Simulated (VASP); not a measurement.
## GaSb: energy above the lowest point against volume scale, fitted and tested on a withheld row

The database entry behind the starting cell differs from later determinations by our own check (about 0.4 % long), so it need not match the best structure at ambient conditions.

System: GaSb, 1 Ga and 1 Sb in the cell, space group F-43m. From the study “A VASP study of GaSb (PBE + D3(BJ)): structure first, properties next”.

Method: PBE with D3(BJ); plane waves and PAW (Ga_d, Sb) (VASP 6.6.1). Settings shared by all rows: PAW datasets (Ga_d, Sb), PAW release PBE 64, 6×6×6 k-mesh, ENCUT 400 eV, ISMEAR 0, SIGMA 0.05 eV. Spin-orbit coupling is left out, and with elements this heavy it would split and shift bands near the edges, and it can change the kind of a small gap. No search among competing phases was made, and a listed structure need not be the one stable at ambient conditions. All values are for a static lattice at zero temperature.

The table, with one value held back:

```
volume scale  energy above the lowest point (meV/atom)
        0.94                                     18.65
        0.96                                         ?
        0.98                                      2.06
           1                                      0.00
        1.02                                      1.19
        1.04                                      5.64
        1.06                                     13.03
```

Choose a law, fit it, and give the withheld energy above the lowest point (volume scale = 0.96).

**Law.** Energy against volume follows the Birch–Murnaghan form, which is a polynomial in the Eulerian strain: third order, a cubic in t = (V/1)^(−2/3) − 1. In symbols, E = c0 + c1 t + c2 t² + c3 t³, with energy above the lowest point in meV/atom.

**Fit.** Least squares on 6 rows gives c0 = -0.091474, c1 = 29.6297, c2 = 9830.13 and c3 = 712.201.

```
volume scale          t  computed     fit  computed − fit
        0.94   0.042113     18.65  18.643           0.007
        0.98    0.01356      2.06   2.119          -0.059
           1          0      0.00  -0.091           0.091
        1.02  -0.013115      1.19   1.209          -0.019
        1.04  -0.025808      5.64   5.679          -0.039
        1.06  -0.038101     13.03  13.011           0.019
```

The slope vanishes at t = -0.001507, so the minimum lies at V = 1 × (1 + t)^(−3/2) = 1.002.

**Prediction.** At volume scale = 0.96, t = 0.027588, so the law predicts 8.223 meV/atom. The computed value is 7.98 meV/atom, 0.243 below the prediction. The row lies between fitted rows, so this is an interpolation. The miss is 5 times the rms residual of the fit, 0.049.

Wall times in the study that this comes from, which may hold more runs than are used here (VASP, SCF, PBE+D3(BJ), GaSb, 2 atoms, k-mesh 6×6×6, cutoff 400 eV): 5 runs, 3.4 to 4.4 s each, on 2 MPI ranks of AMD EPYC 9R45 (Zen 5), shared host.

[Lines on the potential files, build, host, timing and source positions are cut from VASP's logs without a mark.]

[Logs are printed without paths, hosts, clocks, repeated set-up lines and the standing remarks that a program may print on its own settings, such as how far it seeks lower states.]

[Hosts, paths, dates, database ids (printed as entryN), source tags and the programs' standing remarks are cut or masked in the printed files.]

[A measured line is paired with the nearest computed mode of its activity, which favours agreement.]

[In band tables of VASP the shares of atoms and orbitals are scaled to a sum of 1 inside the atoms' spheres.]
